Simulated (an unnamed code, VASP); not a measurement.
# Si3N4 (Nierite): VASP beside the unnamed code, part 2 of 2

Aim: how closely do two programs agree when they are given the same cell, functional and k mesh?

VASP 6.6.1 and the unnamed code.

So far. Step 2 (VASP: single point, LDA): The run ends at a pressure of -5.21 GPa, with forces up to 4.4 eV/Å.

## (3) the unnamed code: single point, LDA

Level of this step: the unnamed code beside VASP: Kohn-Sham DFT, plane waves, LDA (unnamed code).

The unnamed code runs on its default PAW (the set named soft_2) files.

The same cell, functional (in two slightly different forms), mesh and smearing now go to the unnamed code, which takes its cutoff from its data sets.

The input, input.yaml:

```yaml
crystal:
  lattice:
    - [7.765, 0.0, 0.0]
    - [-3.8825, 6.7246872604, 0.0]
    - [0.0, 0.0, 5.6275]
  atoms:
    - { symbol: Si, position: [0.8342, 0.0862, 0.4832] }
    - { symbol: Si, position: [0.9138, 0.748, 0.4832] }
    - { symbol: Si, position: [0.252, 0.1658, 0.4832] }
    - { symbol: Si, position: [0.0862, 0.8342, 0.9832] }
    - { symbol: Si, position: [0.748, 0.9138, 0.9832] }
    - { symbol: Si, position: [0.1658, 0.252, 0.9832] }
    - { symbol: Si, position: [0.4894, 0.5709, 0.6904] }
    - { symbol: Si, position: [0.4291, 0.9185, 0.6904] }
    - { symbol: Si, position: [0.0815, 0.5106, 0.6904] }
    - { symbol: Si, position: [0.5709, 0.4894, 0.1904] }
    - { symbol: Si, position: [0.9185, 0.4291, 0.1904] }
    - { symbol: Si, position: [0.5106, 0.0815, 0.1904] }
    - { symbol: "N", position: [0.6908, 0.0454, 0.73] }
    - { symbol: "N", position: [0.9546, 0.6454, 0.73] }
    - { symbol: "N", position: [0.3546, 0.3092, 0.73] }
    - { symbol: "N", position: [0.0454, 0.6908, 0.23] }
    - { symbol: "N", position: [0.6454, 0.9546, 0.23] }
    - { symbol: "N", position: [0.3092, 0.3546, 0.23] }
    - { symbol: "N", position: [0.6512, 0.6129, 0.478] }
    - { symbol: "N", position: [0.3871, 0.0383, 0.478] }
    - { symbol: "N", position: [0.9617, 0.3488, 0.478] }
    - { symbol: "N", position: [0.6129, 0.6512, 0.978] }
    - { symbol: "N", position: [0.0383, 0.3871, 0.978] }
    - { symbol: "N", position: [0.3488, 0.9617, 0.978] }
    - { symbol: "N", position: [0.6666666667, 0.3333333333, 0.134] }
    - { symbol: "N", position: [0.3333333333, 0.6666666667, 0.634] }
    - { symbol: "N", position: [0.0, 0.0, 0.471] }
    - { symbol: "N", position: [0.0, 0.0, 0.971] }
hamiltonian:
  xc: lda
  pseudopotentials: { kind: paw }
kpoints:
  mp_grid: { grid: [3, 3, 4] }
scf:
  occupations: { method: gaussian, width: 0.01 }
  n_extra_bands: 11
output:
  forces: true
  stress: true
  eigenvalues: true
```

Launch:

```sh
$ dft run input.yaml --threads 8 --pin off --max-ram 18432MiB --backend cpu --events-out ev --progress --plain --runs-dir out
```

Numbers of over 12 decimals in the logs are rounded to 6 here.

Log:

```text
scf.n_extra_bands = 11 over 64 filled bands (N_el = 128.0): the run solves 75 bands
Engine: dft, aarch64-unknown-linux-gnu
Pseudopotentials: kind: paw
Pseudopotential: Si, paw, valence charge 4, recommended cutoff 420 eV (normal), Si.paw
Pseudopotential: N, paw, valence charge 5, recommended cutoff 420 eV (normal), N.paw
Functional definition: SPW92
  exchange = slater_x
  correlation = pw_c
Crystal: 28 atoms, lattice volume = 293.852 Å³
Basis set: ecut = 420 eV, 5689 PW (Γ)
Bands: 75, of which v1, the nominal top of the filled ones, is band 64 counted from 1 (63 counted from 0)
Symmetry: 6 space group operations
Space group: P31c (ITA 159), of the structure as read, at distance tolerance 6.6e-5 Å
k-points: 10 of 36 (time reversal used)
Non-local potential: Si, projectors of the file, l = 0: 2, l = 1: 2, l = 2: 2
Non-local potential: N, projectors of the file, l = 0: 2, l = 1: 2, l = 2: 1
PAW form: soft (Blöchl's): semilocal exchange-correlation on the pseudo side does not see the compensation charge
PAW frozen core: Si, regenerated for the run's functional, and the local potential with it (the file was generated under x = pbe(κ = 0.804, μ = 0.219515), c = pbe(β = 0.066725))
PAW frozen core: N, regenerated for the run's functional, and the local potential with it (the file was generated under x = pbe(κ = 0.804, μ = 0.219515), c = pbe(β = 0.066725))
PAW one-centre angular grid: Si, 110 points (default); XC on 64 Gauss nodes
PAW one-centre angular grid: N, 110 points (default); XC on 64 Gauss nodes
Initial density: superposition of atomic densities (neutral atoms: chi_scale 0, normalization atom), corrected by the library's trained network
Initial wavefunctions: pseudopotential atomic-orbital guess
Functional: x = slater, c = lda
SCF iter   1: F=—  HF=-13315.539203 eV  |F-HF|=—  |Δ(HF+E_count)|=         —  Δρ=1.04e-2  dr2=3.36e-1  ethr=1.77e-3  ⟨swp⟩=9.0  Hψ=4126  notcnv=0  defer=1
preconditioner: auto → Resta (q_TF=auto, 2.375 Å⁻¹)  ε∞=5.1  [insulator: Δε(μ)=3.896 eV  Ē_g=12.131 eV  σ=0.010 eV  W_gap=1.00  n_scr=58 (ndim 8)  ℏωp=24.5 eV  f_vac=0.022  D(μ)=0.00/eV (n_scr^D=0)  ε∞_Penn≈5.1]
SCF iter   2: F=—  HF=-13315.443019 eV  |F-HF|=—  |Δ(HF+E_count)|=   9.62e-2  Δρ=3.63e-3  dr2=2.10e-2  ethr=2.62e-4  ⟨swp⟩=2.2  Hψ=1421  notcnv=0  defer=48
SCF iter   3: F=—  HF=-13315.437871 eV  |F-HF|=—  |Δ(HF+E_count)|=   5.15e-3  Δρ=1.58e-3  dr2=4.08e-3  ethr=1.64e-5  ⟨swp⟩=3.2  Hψ=1393  notcnv=0  defer=48
SCF iter   4: F=—  HF=-13315.436902 eV  |F-HF|=—  |Δ(HF+E_count)|=   9.69e-4  Δρ=3.48e-4  dr2=3.88e-4  ethr=3.19e-6  ⟨swp⟩=2.6  Hψ=1341  notcnv=0  defer=48
SCF iter   5: F=—  HF=-13315.436833 eV  |F-HF|=—  |Δ(HF+E_count)|=   6.89e-5  Δρ=1.03e-4  dr2=4.44e-5  ethr=3.03e-7  ⟨swp⟩=2.0  Hψ=1225  notcnv=0  defer=48
SCF iter   6: F=—  HF=-13315.436716 eV  |F-HF|=—  |Δ(HF+E_count)|=   1.17e-4  Δρ=2.07e-5  dr2=2.68e-6  ethr=3.47e-8  ⟨swp⟩=2.9  Hψ=1433  notcnv=0  defer=48
SCF iter   7: F=—  HF=-13315.436717 eV  |F-HF|=—  |Δ(HF+E_count)|=   7.93e-7  Δρ=9.50e-6  dr2=2.95e-7  ethr=2.10e-9  ⟨swp⟩=2.3  Hψ=1143  notcnv=0  defer=48
SCF iter   8: F=-13315.436717 eV  HF=-13315.436717 eV  |F-HF|=4.59e-8  |Δ(HF+E_count)|=   6.08e-9  Δρ=4.82e-6  dr2=6.93e-8  ethr=7.81e-11  ⟨swp⟩=13.7  Hψ=3889  notcnv=0
SCF 1 converged in 8 iterations: F = -13315.436717 eV  dr2 = 6.93e-8
  greatest PAW one-centre occupation: 0.791 electrons in one spin orbital (limit 2), on the N atom at site 13 (counted from 0), in its partial waves of l = 0
SCF converged after 8 iterations
Free energy (F): -13315.436717 eV
Harris-Foulkes:  -13315.436717 eV  (|F-HF|=4.59e-8)
Internal energy: -13315.436717 eV  (E = F + TS)
E sigma→0 (E₀):  -13315.436717 eV
Fermi energy:    9.527254 eV
--- Per-component energies (eV) ---
  E_band       = 92.942324
  E_kinetic    = 2672.593993
  E_local      = -4061.010562  (includes V_loc(G=0)·N_el)
  E_nonlocal   = 1054.556695
  E_hartree    = 1301.755721
  E_xc         = -1630.581566
  E_vxc        = -1810.690581  (∫ρ·V_xc dr)
  E_paw        = -7731.877085  (= ΣΔE_a)
  E_vpaw       = -366.021494  (= ΣTr[D̂ρ^β])
  E_aug_tail   = 0.001595  (compensation charges beyond the density's cutoff)
  E_ewald      = -4923.168183
  E_core_change = 2.292673  (= ΣΔE_core)
  E_smearing   = -0.000000  (= −TS)
  E_closure    = -0.000000  (closes the sum)
  Σ components = -13315.436717   (vs F -13315.436717, Δ=0.00e0)
--- Forces (eV/Å), atoms counted from 1 ---
  atom   1  Si    -1.73842774     0.11542284    -0.93575533
  atom   2  Si     0.76925476    -1.56323401    -0.93575533
  atom   3  Si     0.96917298     1.44781117    -0.93575533
  atom   4  Si     0.96917298    -1.44781117    -0.93575533
  atom   5  Si    -1.73842774    -0.11542284    -0.93575533
  atom   6  Si     0.76925476     1.56323401    -0.93575533
  atom   7  Si    -0.00178139    -1.35287480     2.08250657
  atom   8  Si     1.17251464     0.67489467     2.08250657
  atom   9  Si    -1.17073325     0.67798013     2.08250657
  atom  10  Si    -1.17073325    -0.67798013     2.08250657
  atom  11  Si    -0.00178139     1.35287480     2.08250657
  atom  12  Si     1.17251464    -0.67489467     2.08250657
  atom  13  N      1.24944562    -3.77533735     1.94391989
  atom  14  N      2.64481525     2.96972032     1.94391989
  atom  15  N     -3.89426087     0.80561703     1.94391989
  atom  16  N     -3.89426087    -0.80561703     1.94391989
  atom  17  N      1.24944562     3.77533735     1.94391989
  atom  18  N      2.64481525    -2.96972032     1.94391989
  atom  19  N      2.30909207     0.71852019    -3.57722896
  atom  20  N     -1.77680278     1.64047230    -3.57722896
  atom  21  N     -0.53228930    -2.35899249    -3.57722896
  atom  22  N     -0.53228930     2.35899249    -3.57722896
  atom  23  N      2.30909207    -0.71852019    -3.57722896
  atom  24  N     -1.77680278    -1.64047230    -3.57722896
  atom  25  N      0.00000000    -0.00000000     1.08543556
  atom  26  N      0.00000000    -0.00000000     1.08543556
  atom  27  N      0.00000000    -0.00000000     0.37434269
  atom  28  N      0.00000000    -0.00000000     0.37434269
  max |Σ_I F_I| component: 2.09e-4 eV/Å
--- Stress (GPa, compression-positive) ---
       -7.807486       0.000000       0.000000
        0.000000      -7.807486       0.000000
        0.000000       0.000000      -4.895603
  P = ⅓ Tr σ = -6.8369 GPa (-68.369 kbar)
--- Band table (eV; the first three rows and the last of 10) ---
  k-point 0: bands = [... 60 lower, 7.0946, 7.0946, 7.4191, 7.5162, 11.5383, 11.5383, 11.9717, 12.3618, ... 7 higher]
  k-point 1: bands = [... 60 lower, 7.0672, 7.0672, 7.4469, 7.4581, 11.8794, 11.8794, 12.4987, 12.6533, ... 7 higher]
  k-point 2: bands = [... 60 lower, 6.9719, 6.9719, 7.3582, 7.3582, 12.6414, 12.6414, 12.6414, 12.6414, ... 7 higher]
  k-point 9: bands = [... 60 lower, 6.9689, 6.9885, 7.1237, 7.1237, 11.9027, 11.9027, 12.5667, 12.7328, ... 7 higher]
```

The job ended after 6.2 s (8 threads of Arm Neoverse N1, shared host; peak memory 1 GiB; 46 s of CPU time).

Reading the cycles: dr2 is the Hartree energy of the density residual (eV), the measure of convergence; HF is the Harris–Foulkes estimate of the energy, which meets the free energy F at convergence.

The run ends at a pressure of -6.84 GPa, with forces up to 4.4 eV/Å.

## (4) Differences

Known differences besides the PAW data sets themselves: the two LDA forms differ slightly; the cutoff is 420 eV in the unnamed code and 520 eV in VASP (PREC = Accurate, projectors in real space); the unnamed code makes its cores anew for this functional, VASP keeps those of its PBE data sets. Total energies have different zeros and are not compared.

Both answers:

```
              quantity  unnamed  VASP  difference
        pressure (GPa)   -6.84  -5.21       -1.63
gap on the k mesh (eV)   4.022  4.012      +0.010
```

Forces on 10 of the 28 atoms, picked by the larger force of the two programs (eV/Å; atoms numbered as in POSCAR):

```
atom         unnamed x, y, z            VASP x, y, z
 N13    1.249, -3.775, 1.944    1.239, -3.752, 2.021
 N14     2.645, 2.970, 1.944     2.629, 2.949, 2.021
 N15    -3.894, 0.806, 1.944    -3.869, 0.803, 2.021
 N16   -3.894, -0.806, 1.944   -3.869, -0.803, 2.021
 N17     1.249, 3.775, 1.944     1.239, 3.752, 2.021
 N18    2.645, -2.970, 1.944    2.629, -2.949, 2.021
 N19    2.309, 0.719, -3.577    2.339, 0.729, -3.635
 N20   -1.777, 1.640, -3.577   -1.801, 1.662, -3.635
 N23   2.309, -0.719, -3.577   2.339, -0.729, -3.635
 N24  -1.777, -1.640, -3.577  -1.801, -1.662, -3.635
```

The forces differ by 34 meV/Å r.m.s., which is 1.8 % of the r.m.s. force of 1.88 eV/Å (both taken over all components). The unnamed code's pressure holds a Pulay correction of 0.64 GPa; VASP's holds none.

## (5) What moves the difference

The difference is large enough to ask for its cause, so further runs change the set-up of one program at a time, as the table lists.

```
                                                           run  difference in pressure (GPa)
                                                      as above                          -1.6
cores kept as stored, as VASP does, whose cores stay as stored                          -1.1
                      unnamed's larger PAW set (cutoff 900 eV)                          -1.6
                   norm-conserving potentials (cutoff 1143 eV)                          -2.6
```

Wall times of the further runs, in the table's order: the unnamed code 8.8 s, the unnamed code 34 s and the unnamed code 43 s, on 8 threads of Arm Neoverse N1, shared host.

## (6) Outcome

| Item | Value |
| --- | --- |
| difference in pressure (single point, LDA) | -1.6 GPa |
| r.m.s. force difference (single point, LDA) | 1.8 % of the r.m.s. force |

**Reading.** The difference in pressure is -1.6 GPa (single point, LDA), beyond the 1 GPa picked in this series as the mark of a large difference. For single point, LDA: cores kept as stored, as VASP does, whose cores stay as stored cuts the difference in pressure from -1.6 to -1.1 GPa; whether that points to the cause isn't shown, since only the unnamed code's side was varied. Differences of this kind measure data sets and numerical settings, not the functional's error against experiment.

[Lines on the potential files, build, host, timing and source positions are cut from VASP's logs without a mark.]

[Logs are printed without paths, hosts, clocks, repeated set-up lines and the standing remarks that a program may print on its own settings, such as how far it seeks lower states.]

[Hosts, paths, dates, database ids (printed as entryN), source tags and the programs' standing remarks are cut or masked in the printed files.]
